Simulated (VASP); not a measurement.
# TiB₂: vacuum levels of a slab or layer

TiB₂, slab, 6 atoms in the cell. PBE; PAW potentials Ti_sv, B (PBE set).

Crystal: TiB2, P6/mmm; Vacuum (Å): 25; k-point spacing in the plane (1/Å): 0.16; Face: (0 0 1); Atomic planes: 4; Dipole correction: yes; Starting cell: bulk cell relaxed first with the same functional.

## Input

INCAR:
```
SYSTEM = TiB2
ALGO = Normal
AMIN = 0.01
DIPOL = 0.5 0.5 0.5
EDIFF = 1E-7
ENCUT = 575
GGA = PE
IDIPOL = 3
ISMEAR = 0
KPAR = 4
LASPH = .TRUE.
LCHARG = .FALSE.
LDIPOL = .TRUE.
LREAL = .FALSE.
LVACPOTAV = .TRUE.
LVHAR = .TRUE.
LWAVE = .FALSE.
NELM = 150
PREC = Accurate
SIGMA = 0.1
```

KPOINTS:
```
Automatic mesh
0
Gamma
  15 15 1
  0 0 0
```

POSCAR:
```
TiB2
1.0
    3.0310526374      0.0000000000      0.0000000000
   -1.5155263187      2.6249685841      0.0000000000
    0.0000000000      0.0000000000     29.8448022759
Ti B
2 4
Direct
    0.0000000000      0.0000000000      0.4729444666
    0.0000000000      0.0000000000      0.5811666003
    0.6666666700      0.3333333300      0.4188333997
    0.3333333300      0.6666666700      0.4188333997
    0.6666666700      0.3333333300      0.5270555334
    0.3333333300      0.6666666700      0.5270555334
```

Commands:
```
cat potpaw_PBE.64/Ti_sv/POTCAR potpaw_PBE.64/B/POTCAR > POTCAR
mpirun -np 4 vasp_std > vasp.out
```

## Result

- Work function, upper and lower face (eV): 4.63, 6.31
- Gap on the mesh (eV): 0.00

Work function: 4.63 eV on the upper face and 6.31 eV on the lower.

VASP 6.6.1 took 108 s on 4 cores (AMD EPYC 9R45 (Zen 5)), a shared host.
